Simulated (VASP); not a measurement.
## Which magnetic order does Cr2CdS4 take?

Wanted: the lowest of several collinear orders of Cr2CdS4. The start is a cell from a database of measured crystal structures.

Main program and level: VASP 6.6.1; PBE, DFT+U (Cr d 3.5 eV), spin-polarised, from parallel moments; plane waves and PAW (Cr_pv, Cd, S), in the first sound run; inputs show where later runs differ.

### Step 1. Starting point

Symmetry: Fd-3m, No. 227, cubic system. Conventional cell: a = 10.217 Å, b = 10.217 Å, c = 10.217 Å, α = 90.00°, β = 90.00°, γ = 90.00°. Nearest to Cr lie 6 S at 2.42 Å. Nearest to Cd lie 4 S at 2.47 Å. Nearest to S lie 3 Cr at 2.42 Å and 1 Cd at 2.47 Å. Farther neighbours and most contacts between anions are not listed.

Coordinates:

```
Cr Cd S
1.0
     0.00000    5.10870    5.10870
     5.10870    0.00000    5.10870
     5.10870    5.10870    0.00000
Cr Cd S
4 2 8
Direct
  0.62500 0.62500 0.62500
  0.12500 0.62500 0.62500
  0.62500 0.62500 0.12500
  0.62500 0.12500 0.62500
  0.00000 0.00000 0.00000
  0.25000 0.25000 0.25000
  0.38930 0.38930 0.38930
  0.41790 0.86070 0.86070
  0.38930 0.38930 0.83210
  0.86070 0.41790 0.86070
  0.83210 0.38930 0.38930
  0.86070 0.86070 0.86070
  0.38930 0.83210 0.38930
  0.86070 0.86070 0.41790
```

### Step 2. Magnetic order, start order ferro

Each run starts from other signs of the moments at the same geometry and cutoff; gentle mixing helps it keep them. Any wave vector in a name is a fraction of the reciprocal vectors of the first cell as typed.

Input file INCAR:

```
SYSTEM = Cr2CdS4
PREC = Normal
ENCUT = 350
EDIFF = 1E-06
NELM = 150
ISMEAR = -1
SIGMA = 0.1
LREAL = .FALSE.
ALGO = Normal
GGA = PE
NBANDS = 77
ISPIN = 2
MAGMOM = 3 3 3 3 0 0 0 0 0 0 0 0 0 0
LDAU = .TRUE.
LDAUTYPE = 2
LDAUL = 2 -1 -1
LDAUU = 3.5 0 0
LDAUJ = 0 0 0
LDAUPRINT = 1
LASPH = .TRUE.
LMAXMIX = 4
LORBIT = 11
LWAVE = .FALSE.
LCHARG = .TRUE.
KPAR = 4
AMIX = 0.2
BMIX = 1E-04
AMIX_MAG = 0.8
BMIX_MAG = 1E-04
```

Input file POSCAR:

```
Cr2CdS4
1.0
    0.0000000000      5.1087000000      5.1087000000
    5.1087000000      0.0000000000      5.1087000000
    5.1087000000      5.1087000000      0.0000000000
Cr Cd S
4 2 8
Direct
    0.6250000000      0.6250000000      0.6250000000
    0.1250000000      0.6250000000      0.6250000000
    0.6250000000      0.6250000000      0.1250000000
    0.6250000000      0.1250000000      0.6250000000
    0.0000000000      0.0000000000      0.0000000000
    0.2500000000      0.2500000000      0.2500000000
    0.3893000000      0.3893000000      0.3893000000
    0.4179000000      0.8607000000      0.8607000000
    0.3893000000      0.3893000000      0.8321000000
    0.8607000000      0.4179000000      0.8607000000
    0.8321000000      0.3893000000      0.3893000000
    0.8607000000      0.8607000000      0.8607000000
    0.3893000000      0.8321000000      0.3893000000
    0.8607000000      0.8607000000      0.4179000000
```

Input file KPOINTS:

```
Automatic mesh
0
Gamma
6 6 6
0 0 0
```

Potentials, in the order of the species: Cr_pv, Cd and S (PBE family, release 64).

The run is started by

```console
> mpirun -np 4 vasp_std
```

Output:

```text
[banner, memory and clock lines left out]
running    4 mpi-ranks, on    1 nodes
 distrk:  each k-point on    1 cores,    4 groups
 distr:  one band on    1 cores,    1 groups

 POSCAR found type information on POSCAR CrCdS
 POSCAR found :  3 types and      14 ions
 LDA part: xc-table for (Slater+PW92), standard interpolation
 POSCAR, INCAR and KPOINTS ok, starting setup
 FFT: planning ... GRIDC
 FFT: planning ... GRID_SOFT
 FFT: planning ... GRID
 WAVECAR not read
 entering main loop
       N       E                     dE             d eps       ncg     rms          rms(c)
DAV:   1     0.101068093338E+04    0.10107E+04   -0.50193E+04  5648   0.114E+03
DAV:   2     0.219553820014E+02   -0.98873E+03   -0.93830E+03  5286   0.358E+02
DAV:   3    -0.746062422135E+02   -0.96562E+02   -0.94489E+02  6022   0.112E+02
DAV:   4    -0.776151354238E+02   -0.30089E+01   -0.29977E+01  5848   0.189E+01
DAV:   5    -0.776928622417E+02   -0.77727E-01   -0.77687E-01  6326   0.314E+00    0.310E+01
DAV:   6    -0.734013027564E+02    0.42916E+01   -0.33519E+01  6336   0.288E+01    0.201E+01
DAV:   7    -0.737729008030E+02   -0.37160E+00   -0.45071E+00  5460   0.926E+00    0.169E+01
DAV:   8    -0.738349236679E+02   -0.62023E-01   -0.15778E+00  5838   0.496E+00    0.115E+01
DAV:   9    -0.739380142546E+02   -0.10309E+00   -0.37236E-01  5661   0.327E+00    0.377E+00
DAV:  10    -0.739549824324E+02   -0.16968E-01   -0.31142E-02  6030   0.940E-01    0.119E+00
DAV:  11    -0.739557404987E+02   -0.75807E-03   -0.66287E-03  5782   0.385E-01    0.562E-01
DAV:  12    -0.739552870197E+02    0.45348E-03   -0.41715E-03  5742   0.246E-01    0.285E-01
DAV:  13    -0.739556142769E+02   -0.32726E-03   -0.68909E-04  6270   0.109E-01    0.199E-01
DAV:  14    -0.739557558406E+02   -0.14156E-03   -0.25157E-04  6022   0.899E-02    0.112E-01
DAV:  15    -0.739558551241E+02   -0.99283E-04   -0.65729E-05  5841   0.539E-02    0.243E-02
DAV:  16    -0.739558626837E+02   -0.75597E-05   -0.25583E-05  5720   0.179E-02    0.106E-02
DAV:  17    -0.739558635063E+02   -0.82255E-06   -0.17044E-06  3646   0.514E-03
   1 F= -.73955864E+02 E0= -.73955569E+02  d E =-.588370E-03  mag=    12.0001
```

Wall time 6.3 min (4 MPI ranks of AMD EPYC 7R13 (Zen 3), shared host); peak memory 1.6 GiB.

The logs omit lines about the potential files and the build; timing stands in the text.

Parts of OUTCAR (step 2):

```text
ion  position               nearest neighbor table
   1  0.625  0.625  0.625-   8 2.42   9 2.42  10 2.42  11 2.42  13 2.42  14 2.42
   2  0.125  0.625  0.625-   9 2.42  10 2.42  13 2.42  14 2.42   7 2.42  12 2.42
   3  0.625  0.625  0.125-   8 2.42  10 2.42  11 2.42  13 2.42  12 2.42   7 2.42
   4  0.625  0.125  0.625-   8 2.42   9 2.42  11 2.42  14 2.42  12 2.42   7 2.42
   5  0.000  0.000  0.000-  12 2.47  10 2.47   8 2.47  14 2.47
   6  0.250  0.250  0.250-   7 2.47   9 2.47  11 2.47  13 2.47
   7  0.389  0.389  0.389-   2 2.42   3 2.42   4 2.42   6 2.47
   8  0.418  0.861  0.861-   3 2.42   4 2.42   1 2.42   5 2.47
   9  0.389  0.389  0.832-   2 2.42   4 2.42   1 2.42   6 2.47
  10  0.861  0.418  0.861-   2 2.42   3 2.42   1 2.42   5 2.47
  11  0.832  0.389  0.389-   3 2.42   4 2.42   1 2.42   6 2.47
  12  0.861  0.861  0.861-   2 2.42   3 2.42   4 2.42   5 2.47
  13  0.389  0.832  0.389-   2 2.42   3 2.42   1 2.42   6 2.47
  14  0.861  0.861  0.418-   2 2.42   4 2.42   1 2.42   5 2.47

  LATTYP: Found a face centered cubic cell.
 ALAT       =    10.2174000000

 Subroutine GETGRP returns: Found 48 space group operations
 (whereof 24 operations were pure point group operations)

The static configuration has the point symmetry T_d .
 The point group associated with its full space group is O_h .

 Found     16 irreducible k-points:

   k-points           NKPTS =     16   k-points in BZ     NKDIM =     16   number of bands    NBANDS=     77

   dimension x,y,z NGX =    36 NGY =   36 NGZ =   36
   dimension x,y,z NGXF=    72 NGYF=   72 NGZF=   72

   ENCUT  =  350.0 eV  25.72 Ry    5.07 a.u.  11.02 11.02 11.02*2*pi/ulx,y,z

   NELECT =     120.0000    total number of electrons

 k-points in reciprocal lattice and weights: Automatic mesh
   0.00000000  0.00000000  0.00000000       0.005
   0.16666667  0.00000000  0.00000000       0.037
   0.33333333  0.00000000  0.00000000       0.037
   0.50000000  0.00000000  0.00000000       0.019
   0.16666667  0.16666667  0.00000000       0.028
   0.33333333  0.16666667  0.00000000       0.111
   0.50000000  0.16666667  0.00000000       0.111
  -0.33333333  0.16666667  0.00000000       0.111
  -0.16666667  0.16666667  0.00000000       0.056
[...]
-0.33333333  0.33333333  0.16666667       0.111
  -0.33333333  0.50000000  0.16666667       0.056

atom =   1  type =  1  l = 2

 onsite density matrix

spin component  1

  0.9135 -0.0033 -0.0012 -0.0033  0.0000
 -0.0033  0.9135  0.0006 -0.0033 -0.0011
 -0.0012  0.0006  0.3997  0.0006 -0.0000
 -0.0033 -0.0033  0.0006  0.9135  0.0011
  0.0000 -0.0011 -0.0000  0.0011  0.3997

spin component  2

  0.0299  0.0009 -0.0051  0.0009 -0.0000
  0.0009  0.0299  0.0026  0.0009 -0.0044
 -0.0051  0.0026  0.1980  0.0026  0.0000
  0.0009  0.0009  0.0026  0.0299  0.0044
 -0.0000 -0.0044  0.0000  0.0044  0.1980

 occupancies and eigenvectors

  o =  0.0288  v =  0.0000  0.0000  0.0000  0.0000  0.0000 -0.5691 -0.2218 -0.0258  0.7909 -0.0265      0.0000  0.0000  0.0000  0.0000  0.0000  0.0000  0.0000  0.0000  0.0000  0.0000
  o =  0.0288  v =  0.0000  0.0000  0.0000  0.0000  0.0000  0.5847 -0.7852  0.0265  0.2006 -0.0258      0.0000  0.0000  0.0000  0.0000  0.0000  0.0000  0.0000  0.0000  0.0000  0.0000
  o =  0.0318  v =  0.0000  0.0000  0.0000  0.0000  0.0000 -0.5774 -0.5774  0.0000 -0.5774 -0.0000      0.0000  0.0000  0.0000  0.0000  0.0000  0.0000  0.0000  0.0000  0.0000  0.0000
  o =  0.1983  v =  0.0000  0.0000  0.0000  0.0000  0.0000 -0.0009  0.0266  0.0298 -0.0257 -0.9989      0.0000  0.0000  0.0000  0.0000  0.0000  0.0000  0.0000  0.0000  0.0000  0.0000
  o =  0.1983  v =  0.0000  0.0000  0.0000  0.0000  0.0000  0.0302 -0.0143 -0.9989 -0.0159 -0.0298      0.0000  0.0000  0.0000  0.0000  0.0000  0.0000  0.0000  0.0000  0.0000  0.0000
  o =  0.3997  v =  0.0024 -0.0012  1.0000 -0.0012  0.0081  0.0000  0.0000  0.0000  0.0000  0.0000      0.0000  0.0000  0.0000  0.0000  0.0000  0.0000  0.0000  0.0000  0.0000  0.0000
  o =  0.3997  v = -0.0000  0.0021 -0.0081 -0.0021  1.0000  0.0000  0.0000  0.0000  0.0000  0.0000      0.0000  0.0000  0.0000  0.0000  0.0000  0.0000  0.0000  0.0000  0.0000  0.0000
  o =  0.9069  v =  0.5774  0.5774  0.0000  0.5774 -0.0000  0.0000  0.0000  0.0000  0.0000  0.0000      0.0000  0.0000  0.0000  0.0000  0.0000  0.0000  0.0000  0.0000  0.0000  0.0000
  o =  0.9168  v = -0.3449  0.8134  0.0012 -0.4685 -0.0027  0.0000  0.0000  0.0000  0.0000  0.0000      0.0000  0.0000  0.0000  0.0000  0.0000  0.0000  0.0000  0.0000  0.0000  0.0000
  o =  0.9168  v = -0.7401  0.0714  0.0027  0.6687  0.0012  0.0000  0.0000  0.0000  0.0000  0.0000      0.0000  0.0000  0.0000  0.0000  0.0000  0.0000  0.0000  0.0000  0.0000  0.0000

atom =   2  type =  1  l = 2

 onsite density matrix

spin component  1

  0.9135  0.0033  0.0012 -0.0033 -0.0000
  0.0033  0.9135  0.0006  0.0033 -0.0011
  0.0012  0.0006  0.3997 -0.0006 -0.0000
 -0.0033  0.0033 -0.0006  0.9135 -0.0011
 -0.0000 -0.0011 -0.0000 -0.0011  0.3997

spin component  2

  0.0299 -0.0009  0.0051  0.0009  0.0000
 -0.0009  0.0299  0.0026 -0.0009 -0.0044
  0.0051  0.0026  0.1980 -0.0026  0.0000
  0.0009 -0.0009 -0.0026  0.0299 -0.0044
  0.0000 -0.0044  0.0000 -0.0044  0.1980

 occupancies and eigenvectors

  o =  0.0288  v =  0.0000  0.0000  0.0000  0.0000  0.0000 -0.7457 -0.6596  0.0339  0.0861 -0.0150      0.0000  0.0000  0.0000  0.0000  0.0000  0.0000  0.0000  0.0000  0.0000  0.0000
  o =  0.0288  v =  0.0000  0.0000  0.0000  0.0000  0.0000  0.3312 -0.4802 -0.0150 -0.8114 -0.0339      0.0000  0.0000  0.0000  0.0000  0.0000  0.0000  0.0000  0.0000  0.0000  0.0000
  o =  0.0318  v =  0.0000  0.0000  0.0000  0.0000  0.0000 -0.5774  0.5774 -0.0000 -0.5774 -0.0000      0.0000  0.0000  0.0000  0.0000  0.0000  0.0000  0.0000  0.0000  0.0000  0.0000
  o =  0.1983  v =  0.0000  0.0000  0.0000  0.0000  0.0000  0.0302  0.0151  0.9993 -0.0151  0.0000      0.0000  0.0000  0.0000  0.0000  0.0000  0.0000  0.0000  0.0000  0.0000  0.0000
  o =  0.1983  v =  0.0000  0.0000  0.0000  0.0000  0.0000  0.0000 -0.0262  0.0000 -0.0262  0.9993      0.0000  0.0000  0.0000  0.0000  0.0000  0.0000  0.0000  0.0000  0.0000  0.0000
  o =  0.3997  v =  0.0004  0.0022 -0.1491  0.0019  0.9888  0.0000  0.0000  0.0000  0.0000  0.0000      0.0000  0.0000  0.0000  0.0000  0.0000  0.0000  0.0000  0.0000  0.0000  0.0000
  o =  0.3997  v = -0.0024 -0.0009  0.9888  0.0015  0.1491  0.0000  0.0000  0.0000  0.0000  0.0000      0.0000  0.0000  0.0000  0.0000  0.0000  0.0000  0.0000  0.0000  0.0000  0.0000
  o =  0.9069  v =  0.5774 -0.5774  0.0000  0.5774  0.0000  0.0000  0.0000  0.0000  0.0000  0.0000      0.0000  0.0000  0.0000  0.0000  0.0000  0.0000  0.0000  0.0000  0.0000  0.0000
[...]
o =  0.1983  v =  0.0000  0.0000  0.0000  0.0000  0.0000  0.0301 -0.0177  0.9940  0.0123 -0.1027      0.0000  0.0000  0.0000  0.0000  0.0000  0.0000  0.0000  0.0000  0.0000  0.0000
  o =  0.3997  v =  0.0000 -0.0021 -0.0010 -0.0021  1.0000  0.0000  0.0000  0.0000  0.0000  0.0000      0.0000  0.0000  0.0000  0.0000  0.0000  0.0000  0.0000  0.0000  0.0000  0.0000
  o =  0.3997  v = -0.0024  0.0012  1.0000 -0.0012  0.0010  0.0000  0.0000  0.0000  0.0000  0.0000      0.0000  0.0000  0.0000  0.0000  0.0000  0.0000  0.0000  0.0000  0.0000  0.0000
  o =  0.9069  v = -0.5774 -0.5774 -0.0000  0.5774 -0.0000  0.0000  0.0000  0.0000  0.0000  0.0000      0.0000  0.0000  0.0000  0.0000  0.0000  0.0000  0.0000  0.0000  0.0000  0.0000
  o =  0.9168  v =  0.5092  0.2982  0.0018  0.8074  0.0023  0.0000  0.0000  0.0000  0.0000  0.0000      0.0000  0.0000  0.0000  0.0000  0.0000  0.0000  0.0000  0.0000  0.0000  0.0000
  o =  0.9168  v =  0.6383 -0.7601  0.0023 -0.1218 -0.0018  0.0000  0.0000  0.0000  0.0000  0.0000      0.0000  0.0000  0.0000  0.0000  0.0000  0.0000  0.0000  0.0000  0.0000  0.0000

 average (electrostatic) potential at core
       1 -71.7785       2 -71.7785       3 -71.7785       4 -71.7785       5 -36.6283
       6 -36.6283       7 -86.3649       8 -86.3649       9 -86.3649      10 -86.3649
      11 -86.3649      12 -86.3649      13 -86.3649      14 -86.3649

 E-fermi :   5.1083

 spin component 1
 k-point     1 :       0.0000    0.0000    0.0000
  band No.  band energies     occupation
    ...
     62       2.9116      1.00000
     63       2.9116      1.00000
     64       4.4429      0.99871
     65       4.4429      0.99871
     66       4.4429      0.99871
     67       6.9864      0.00000
     68       6.9864      0.00000
     69       6.9867      0.00000
     70       7.0944      0.00000
     71       7.0946      0.00000
    ...

 k-point     2 :       0.1667    0.0000    0.0000
  band No.  band energies     occupation
    ...
     62       3.0273      1.00000
     63       3.0274      1.00000
     64       4.0477      0.99998
     65       4.4195      0.99898
     66       4.4195      0.99898
     67       6.5796      0.00000
     68       6.8446      0.00000
     69       6.8446      0.00000
     70       6.9075      0.00000
     71       6.9078      0.00000
    ...

 k-point     3 :       0.3333    0.0000    0.0000
  band No.  band energies     occupation
    ...
     62       3.3658      1.00000
     63       3.3659      1.00000
     64       3.4052      1.00000
     65       4.2748      0.99976
     66       4.2748      0.99976
     67       6.2467      0.00001
     68       6.5083      0.00000
     69       6.5084      0.00000
     70       6.6624      0.00000
     71       6.6627      0.00000
    ...

 k-point     4 :       0.5000    0.0000    0.0000
  band No.  band energies     occupation
    ...
     62       3.1908      1.00000
     63       3.7009      1.00000
     64       3.7009      1.00000
     65       4.0376      0.99998
     66       4.0376      0.99998
     67       6.1379      0.00003
     68       6.3980      0.00000
     69       6.3980      0.00000
     70       6.5252      0.00000
     71       6.5255      0.00000
    ...

 k-point     5 :       0.1667    0.1667    0.0000
  band No.  band energies     occupation
    ...
     62       3.0085      1.00000
     63       3.0085      1.00000
     64       3.9804      0.99999
     65       4.3815      0.99930
     66       4.3815      0.99930
     67       6.3978      0.00000
     68       6.7485      0.00000
     69       6.7485      0.00000
     70       6.7709      0.00000
     71       6.9871      0.00000
    ...

 k-point     6 :       0.3333    0.1667    0.0000
  band No.  band energies     occupation
    ...
     62       3.2117      1.00000
     63       3.2579      1.00000
     64       3.4475      1.00000
     65       4.2632      0.99979
     66       4.2834      0.99974
     67       6.1304      0.00004
     68       6.3687      0.00000
     69       6.4549      0.00000
     70       6.6262      0.00000
     71       6.7981      0.00000
    ...

  Total        8.3466848      8.3466848      8.3466848      0.0000000      0.0000000      0.0000000
  in kB       50.1491295     50.1491295     50.1491295      0.0000000      0.0000000      0.0000000
  external PRESSURE =      50.1491295 kB  Pullay stress =       0.0000000 kB

  energy-cutoff  :      350.00
  volume of cell :      266.66
      direct lattice vectors                 reciprocal lattice vectors
     0.000000000  5.108700000  5.108700000    -0.097872257  0.097872257  0.097872257
     5.108700000  0.000000000  5.108700000     0.097872257 -0.097872257  0.097872257
     5.108700000  5.108700000  0.000000000     0.097872257  0.097872257 -0.097872257

 POSITION                                       TOTAL-FORCE (eV/Angst)
 -----------------------------------------------------------------------------------
      6.38587      6.38587      6.38587         0.000000      0.000000      0.000000
      6.38587      3.83152      3.83152         0.000000      0.000000      0.000000
      3.83152      3.83152      6.38587         0.000000      0.000000      0.000000
      3.83152      6.38587      3.83152         0.000000      0.000000      0.000000
      0.00000      0.00000      0.00000         0.000000      0.000000      0.000000
      2.55435      2.55435      2.55435         0.000000      0.000000      0.000000
      3.97763      3.97763      3.97763         0.021500      0.021500      0.021500
      8.79412      6.53198      6.53198        -0.021500      0.021500      0.021500
      6.23977      6.23977      3.97763        -0.021500     -0.021500      0.021500
      6.53198      8.79412      6.53198         0.021500     -0.021500      0.021500
      3.97763      6.23977      6.23977         0.021500     -0.021500     -0.021500
      8.79412      8.79412      8.79412        -0.021500     -0.021500     -0.021500
      6.23977      3.97763      6.23977        -0.021500      0.021500     -0.021500
      6.53198      6.53198      8.79412         0.021500      0.021500     -0.021500
 -----------------------------------------------------------------------------------
    total drift:                                0.000000      0.000000      0.000000

  FREE ENERGIE OF THE ION-ELECTRON SYSTEM (eV)
  ---------------------------------------------------
  free  energy   TOTEN  =       -73.9558635063 eV

  energy  without entropy=      -73.9552751361  energy(sigma->0) =      -73.95556932

 total charge
# of ion       s       p       d       tot
------------------------------------------
    1        0.286   6.285   4.001  10.572
    2        0.286   6.285   4.001  10.572
    3        0.286   6.285   4.001  10.572
    4        0.286   6.285   4.001  10.572
    5        0.443   0.368   9.540  10.351
    6        0.443   0.368   9.540  10.351
    7        1.325   2.444   0.000   3.768
    8        1.325   2.444   0.000   3.768
    9        1.325   2.444   0.000   3.768
   10        1.325   2.444   0.000   3.768
   11        1.325   2.444   0.000   3.768
   12        1.325   2.444   0.000   3.768
   13        1.325   2.444   0.000   3.768
   14        1.325   2.444   0.000   3.768
--------------------------------------------------
tot         12.630  45.425  35.085  93.140

 magnetization (x)
# of ion       s       p       d       tot
------------------------------------------
    1        0.043   0.043   3.046   3.131
    2        0.043   0.043   3.046   3.131
    3        0.043   0.043   3.046   3.131
    4        0.043   0.043   3.046   3.131
    5        0.008   0.009  -0.007   0.010
    6        0.008   0.009  -0.007   0.010
    7       -0.009  -0.111   0.000  -0.119
    8       -0.009  -0.111   0.000  -0.119
    9       -0.009  -0.111   0.000  -0.119
   10       -0.009  -0.111   0.000  -0.119
   11       -0.009  -0.111   0.000  -0.119
   12       -0.009  -0.111   0.000  -0.119
   13       -0.009  -0.111   0.000  -0.119
   14       -0.009  -0.111   0.000  -0.119
--------------------------------------------------
tot          0.118  -0.695  12.170  11.593

[... 6 further parts left out ...]
```

The magnetic state follows from one typed start and may not be the lowest. The gap is read on the k-mesh alone, so it is an upper bound where the band edges lie off the mesh.

This step gave:

```
electronic cycles                                 : 17
electrons                                         : 120
free energy (TOTEN)                               : -73.9559 eV
energy at zero smearing                           : -73.9556 eV
Fermi energy                                      : 5.108 eV
moment of the cell, from the last line of the log : 12.00 μB
metallic                                          : no
gap on the k-mesh                                 : 1.279 eV
least direct gap on the k-mesh                    : 1.279 eV
```

Spin moment in the PAW sphere by atom:

```
atom  spin moment in the PAW sphere (μB)
 Cr1                                3.13
 Cr2                                3.13
 Cr3                                3.13
 Cr4                                3.13
 Cd5                                0.01
 Cd6                                0.01
  S7                               -0.12
  S8                               -0.12
  S9                               -0.12
 S10                               -0.12
 S11                               -0.12
 S12                               -0.12
 S13                               -0.12
 S14                               -0.12
```

[end of part 1 of 3]

[Lines on the potential files, build, host, timing and source positions are cut from VASP's logs without a mark.]

[Logs are printed without paths, hosts, clocks, repeated set-up lines and the standing remarks that a program may print on its own settings, such as how far it seeks lower states.]

[Hosts, paths, dates, database ids (printed as entryN), source tags and the programs' standing remarks are cut or masked in the printed files.]

[Runs that stopped without an error message from VASP are left out.]

[In band tables of VASP the shares of atoms and orbitals are scaled to a sum of 1 inside the atoms' spheres.]
